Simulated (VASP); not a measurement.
ZrGe2S, 8 atoms in the cell. The cell holds a slab with vacuum, 8 atoms: a = 3.626 Å, b = 3.626 Å, c = 23.019 Å, α = 90.00°, β = 90.00°, γ = 90.00°. 

| Item | Value |
| --- | --- |
| Program | VASP 6.6.1 |
| Task | relaxation of the atoms |
| Functional | PBE |
| Dispersion | D3(BJ) |
| Potentials or basis | VASP PAW PBE potentials, release 64 (Ge_d, Zr_sv, S) |
| Cutoff | 520 eV |
| k mesh | 5 × 5 × 1 |
| Occupations | fermi-dirac, width 0.05 eV |
| Spin | no spin polarisation |
| Dipole correction | yes |
| Atoms held fixed (from 0) | [0, 1, 4, 6] |
| Further INCAR settings | ALGO = Normal; EDIFF = 1e-07; IBRION = 2; EDIFFG = -0.01; NSW = 40 |

Potentials or basis: VASP PAW PBE potentials, release 64 (Ge_d, Zr_sv, S).

Launch:

```console
$ cat potpaw_PBE.64/Ge_d/POTCAR potpaw_PBE.64/Zr_sv/POTCAR potpaw_PBE.64/S/POTCAR > POTCAR
$ mpirun -np 1 vasp_std > vasp.out
```

Hardware: 1 thread of Intel(R) Xeon(R) 6975P-C (Granite Rapids), with other jobs on the host.

Q: Estimate the wall time of this run.

A: Run time: 9.5 min on 1 thread of Intel(R) Xeon(R) 6975P-C (Granite Rapids), on a shared host, peak memory 0.46 GiB. Counts: scf iterations 129, k points 6, ion steps 11.
